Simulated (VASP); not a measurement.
# ScIr2 (Fd-3m) in VASP: relaxation of cell and atoms with PBEsol

Aim: the relaxation of cell and atoms of ScIr2 with PBEsol.

Everything below comes from runs of VASP 6.6.1. Logs are shortened: lines on timing, memory, paths and dates and some standing lists are left out, and cuts for length are marked.

## (1) The cell of the first run

The structure is cubic, space group Fd-3m (No. 227). The conventional cell has a = 7.348 Å, b = 7.348 Å, c = 7.348 Å, α = 90.00°, β = 90.00°, γ = 90.00°. Within 4.0 Å of Sc (site symmetry -43m) lie 12 Ir at 3.05 Å and 4 Sc at 3.18 Å. Within 3.4 Å of Ir (site symmetry -3m) lie 6 Ir at 2.60 Å and 6 Sc at 3.05 Å.

## (2) Relaxation of cell and atoms, PBEsol, target pressure 8 GPa, at which the enthalpy is minimised

Input file INCAR:

```
ALGO = Normal
EDIFF = 1E-6
EDIFFG = -0.01
ENCUT = 600
GGA = PS
IBRION = 2
ISIF = 3
ISMEAR = 1
LASPH = True
LCHARG = False
LREAL = False
LWAVE = False
NELM = 100
NSW = 60
PREC = Accurate
PSTRESS = 80.0
SIGMA = 0.15
```

Input file KPOINTS:

```
k-points
0
Gamma
  6 6 6
```

Input file POSCAR:

```
ScIr2
1.0
    0.0000000000      3.6740000000      3.6740000000
    3.6740000000      0.0000000000      3.6740000000
    3.6740000000      3.6740000000      0.0000000000
Sc Ir
2 4
Direct
    0.0000000000      0.0000000000      0.0000000000
    0.2500000000      0.2500000000      0.2500000000
    0.6250000000      0.6250000000      0.6250000000
    0.1250000000      0.6250000000      0.6250000000
    0.6250000000      0.6250000000      0.1250000000
    0.6250000000      0.1250000000      0.6250000000
```

Potentials or basis: VASP PAW PBE potentials, release 64 (Sc_sv, Ir).

Started as:

```sh
> cat potpaw_PBE.64/Sc_sv/POTCAR potpaw_PBE.64/Ir/POTCAR > POTCAR
> mpirun -np 1 vasp_std > vasp.out
```

OUTCAR:

```text
EDIFF = 1E-6
   EDIFFG = -0.01
   ENCUT = 600
   GGA = PS
   IBRION = 2
   ISIF = 3
   ISMEAR = 1
   LASPH = True
   LREAL = False
   NELM = 100
   NSW = 60
   PREC = Accurate
   PSTRESS = 80.0

 ion  position               nearest neighbor table
   1  0.000  0.000  0.000-   3 3.05   5 3.05   6 3.05   3 3.05   4 3.05   5 3.05   3 3.05   4 3.05
                             6 3.05   4 3.05   5 3.05   6 3.05   2 3.18   2 3.18   2 3.18   2 3.18
   2  0.250  0.250  0.250-   4 3.05   5 3.05   6 3.05   3 3.05   4 3.05   6 3.05   3 3.05   4 3.05
                             5 3.05   3 3.05   5 3.05   6 3.05   1 3.18   1 3.18   1 3.18   1 3.18
   3  0.625  0.625  0.625-   4 2.60   5 2.60   6 2.60   5 2.60   6 2.60   4 2.60   1 3.05   2 3.05
                             1 3.05   2 3.05   1 3.05   2 3.05
   4  0.125  0.625  0.625-   3 2.60   5 2.60   6 2.60   3 2.60   5 2.60   6 2.60   2 3.05   1 3.05
                             1 3.05   2 3.05   2 3.05   1 3.05
   5  0.625  0.625  0.125-   3 2.60   3 2.60   4 2.60   6 2.60   6 2.60   4 2.60   1 3.05   2 3.05
                             1 3.05   2 3.05   1 3.05   2 3.05
   6  0.625  0.125  0.625-   3 2.60   5 2.60   3 2.60   4 2.60   5 2.60   4 2.60   2 3.05   1 3.05
                             2 3.05   2 3.05   1 3.05   1 3.05

  LATTYP: Found a face centered cubic cell.
 ALAT       =     7.3480000000

  Lattice vectors:

 A1 = (   0.0000000000,   3.6740000000,   3.6740000000)
 A2 = (   3.6740000000,   0.0000000000,   3.6740000000)
 A3 = (   3.6740000000,   3.6740000000,   0.0000000000)

Analysis of symmetry for initial positions (statically):
=====================================================================
 Subroutine PRICEL returns:
 Original cell was already a primitive cell.

 Routine SETGRP: Setting up the symmetry group for a
 face centered cubic supercell.

 Subroutine GETGRP returns: Found 48 space group operations
 (whereof 24 operations were pure point group operations)
 out of a pool of 48 trial point group operations.

The static configuration has the point symmetry T_d .
 The point group associated with its full space group is O_h .

Analysis of symmetry for dynamics (positions and initial velocities):
=====================================================================
 Subroutine PRICEL returns:
 Original cell was already a primitive cell.

 Routine SETGRP: Setting up the symmetry group for a
 face centered cubic supercell.

 Subroutine GETGRP returns: Found 48 space group operations
 (whereof 24 operations were pure point group operations)
 out of a pool of 48 trial point group operations.

The dynamic configuration has the point symmetry T_d .
 The point group associated with its full space group is O_h .

 Subroutine INISYM returns: Found 48 space group operations
 (whereof 24 operations are pure point group operations),
[... 87 lines left out ...]
   ISTART =      0    job   : 0-new  1-cont  2-samecut
   ICHARG =      2    charge: 1-file 2-atom 10-const
   ISPIN  =      1    spin polarized calculation?
   LNONCOLLINEAR =      F non collinear calculations
   LSORBIT =      F    spin-orbit coupling
   LASPH  =      T    aspherical Exc in radial PAW
   ENCUT  =  600.0 eV  44.10 Ry    6.64 a.u.  10.38 10.38 10.38*2*pi/ulx,y,z
   NELM   =    100;   NELMIN=  2; NELMDL= -5     # of ELM steps
   EDIFF  = 0.1E-05   stopping-criterion for ELM
   LREAL  =      F    real-space projection
   EDIFFG = -.1E-01   stopping-criterion for IOM
   NSW    =     60    number of steps for IOM
   IBRION =      2    ionic relax: 0-MD 1-quasi-New 2-CG
   NFREE  =      1    steps in history (QN), initial steepest desc. (CG)
   ISIF   =      3    stress and relaxation
   ISYM   =      2    0-nonsym 1-usesym 2-fastsym
   POTIM  = 0.5000    time-step for ionic-motion
   TEBEG  =    0.0;   TEEND  =   0.0 temperature during run
   PSTRESS=   80.0 pullay stress
   NELECT =      58.0000    total number of electrons
   NUPDOWN=      -1.0000    fix difference up-down
   EMIN   =  10.00;   EMAX   =-10.00  energy-range for DOS
   EFERMI =   0.00;   METHOD = LEGACY
   ISMEAR =     1;   SIGMA  =   0.15  broadening in eV -4-tet -1-fermi 0-gaus
   EFERMI_NEDOS =   21; number of points for ismear=-14 and -15
   IALGO  =     38    algorithm
   IMIX   =      4    mixing-type and parameters
     AMIX     =   0.40;   BMIX     =  1.00
     AMIX_MAG =   1.60;   BMIX_MAG =  1.00
  volume/ion in A,a.u.               =      16.53       111.56
  Fermi-wavevector in a.u.,A,eV,Ry     =   1.368994  2.587024 25.499301  1.874146
  Thomas-Fermi vector in A             =   2.494909
   LORBIT       =      0    0 simple, 1 ext, 2 COOP (PROOUT), +10 PAW based schemes
   GGA     = PS    functional components
   LHFCALC =     F    Hartree Fock is set to
   AEXX    =    0.0000 exact exchange contribution
   IVDW    =     0    specifies the selected vdW correction
   LEPSILON=     F    determine dielectric tensor
   LRPA    =     F    only Hartree local field effects (RPA)
 conjugate gradient relaxation of ions
 non-spin polarized calculation
 Methfessel and Paxton  Order N= 1 SIGMA  =   0.15
  energy-cutoff  :      600.00
  volume of cell :       99.19
 maximum number of plane-waves:      3325
 NGX is ok and might be reduce to    42
   NGX = 21   NGY = 21   NGZ = 21

--------------------------------------- Ionic step        1  -------------------------------------------

 number of electron      57.9999999 magnetization

 Free energy of the ion-electron system (eV)
  ---------------------------------------------------
  ext. energy  EPLUGINS =         0.00000000
  ---------------------------------------------------
  free energy    TOTEN  =       -56.85014693 eV

  energy without entropy =      -56.84543263  energy(sigma->0) =      -56.84857549

------------------------ aborting loop because EDIFF is reached ----------------------------------------

  FORCE on cell =-STRESS in cart. coord.  units (eV):
  Direction    XX          YY          ZZ          XY          YZ          ZX
  --------------------------------------------------------------------------------------
  -------------------------------------------------------------------------------------
  Total       -1.0233067     -1.0233067     -1.0233067      0.0000000      0.0000000      0.0000000
  in kB      -16.5298511    -16.5298511    -16.5298511      0.0000000      0.0000000      0.0000000
  external PRESSURE =     -96.5298511 kB  Pullay stress =      80.0000000 kB
[... 113 lines left out ...]
--------------------------------------- Ionic step        4  -------------------------------------------

 number of electron      57.9999999 magnetization

 Free energy of the ion-electron system (eV)
  ---------------------------------------------------
  ext. energy  EPLUGINS =         0.00000000
  ---------------------------------------------------
  free energy    TOTEN  =       -56.78188682 eV

  energy without entropy =      -56.77732519  energy(sigma->0) =      -56.78036628

 E-fermi :   7.9844     XC(G=0): -12.8193

 val. band max:        7.9839139974   @ k =  -0.1667   0.1667   0.0000
 cond. band min:       8.0547699008   @ k =   0.1667   0.1667   0.0000
 fundamental gap:      0.0708559034
 Fermi energy:         7.9843816509

 k-point     1 :       0.0000    0.0000    0.0000
  band No.  band energies     occupation
      1     -41.3546      2.00000
      2     -41.2888      2.00000
      3     -20.1466      2.00000
      4     -20.1466      2.00000
      5     -20.1466      2.00000
      6     -19.9797      2.00000
[... 618 lines left out ...]
  energy  without entropy=      -56.7773251863  energy(sigma->0) =      -56.78036628

  enthalpy is  TOTEN    =       -52.0139754068 eV   P V=        4.7679114138

 reached required accuracy - stopping structural energy minimisation
```

CONTCAR:

```text
ScIr2
   1.00000000000000
    -0.0000000000000000    3.6277687255850264    3.6277687255850264
     3.6277687255850264    0.0000000000000000    3.6277687255850264
     3.6277687255850264    3.6277687255850264    0.0000000000000000
  Sc              Ir
     2     4
Direct
     0.0000000000000000    0.0000000000000000    1.0000000000000000
     0.2500000000000000    0.2500000000000000    0.2500000000000000
     0.6250000000000000    0.6250000000000000    0.6250000000000000
     0.1250000000000000    0.6250000000000000    0.6250000000000000
     0.6250000000000000    0.6250000000000000    0.1250000000000000
     0.6250000000000000    0.1250000000000000    0.6250000000000000

  0.00000000E+00  0.00000000E+00  0.00000000E+00
  0.00000000E+00  0.00000000E+00  0.00000000E+00
  0.00000000E+00  0.00000000E+00  0.00000000E+00
  0.00000000E+00  0.00000000E+00  0.00000000E+00
  0.00000000E+00  0.00000000E+00  0.00000000E+00
  0.00000000E+00  0.00000000E+00  0.00000000E+00
```

It took 5.5 min on 1 thread of Oxide Virtual Turin-like, shared host; peak memory 0.26 GiB.

What came out:

```
Free energy                                                : -56.7819 eV
Relaxed volume                                             : 15.91 Å³/atom
Relaxed cell                                               : a = 5.130 Å, b = 5.130 Å, c = 5.130 Å, α = 60.00°, β = 60.00°, γ = 60.00°
Space group after relaxing (to 0.1 Å)                      : Fd-3m (No. 227)
Energy change on relaxing (the run minimises the enthalpy) : +11.4 meV/atom
Ionic steps                                                : 4
Pressure after relaxing                                    : 7.9 GPa
Band gap on the k mesh                                     : zero (bands 29 and 30 overlap by 0.62 eV)
```

Step by step:
| step | energy change (eV) | largest force (eV/Å) | pressure (GPa) | volume (Å³) |
| --- | --- | --- | --- | --- |
| 1 | 0.0000 | 0.0000 | -1.65 | 99.19 |
| 2 | 1.6385 | 0.0000 | 46.40 | 85.56 |
| 3 | 0.0616 | 0.0000 | 7.54 | 95.63 |
| 4 | 0.0683 | 0.0000 | 7.93 | 95.49 |

Final structure:
```yaml
crystal:
  lattice:
    - [0.00000, 3.62777, 3.62777]
    - [3.62777, 0.00000, 3.62777]
    - [3.62777, 3.62777, 0.00000]
  atoms:
    - { symbol: Sc, position: [0.00000, 0.00000, 0.00000] }
    - { symbol: Sc, position: [0.25000, 0.25000, 0.25000] }
    - { symbol: Ir, position: [0.62500, 0.62500, 0.62500] }
    - { symbol: Ir, position: [0.12500, 0.62500, 0.62500] }
    - { symbol: Ir, position: [0.62500, 0.62500, 0.12500] }
    - { symbol: Ir, position: [0.62500, 0.12500, 0.62500] }
```

Levels at points of the mesh, in eV from the Fermi level:
```tsv
k point	band 25	band 26	band 27	band 28	band 29	band 30	band 31	band 32	band 33	band 34
(0.00, 0.00, 0.00)	-0.61	-0.61	-0.61	-0.61	-0.33	-0.33	-0.33	1.33	2.13	2.13
(0.50, 0.00, 0.00)	-0.85	-0.85	-0.75	-0.27	-0.27	0.87	0.87	1.05	1.05	1.09
(0.50, 0.50, 0.00)	-2.79	-2.79	-0.70	-0.70	-0.55	-0.55	0.46	0.46	1.96	1.96
```

Caveat: the cell is relaxed towards a set pressure, so the run minimises the enthalpy, not the energy; the PAW data sets were made with another functional, which shifts forces and pressure a little; spin-orbit coupling is left out, which moves the levels of the heavy elements.

The gap in the log of VASP goes by the Fermi energy; the results here count the filled bands.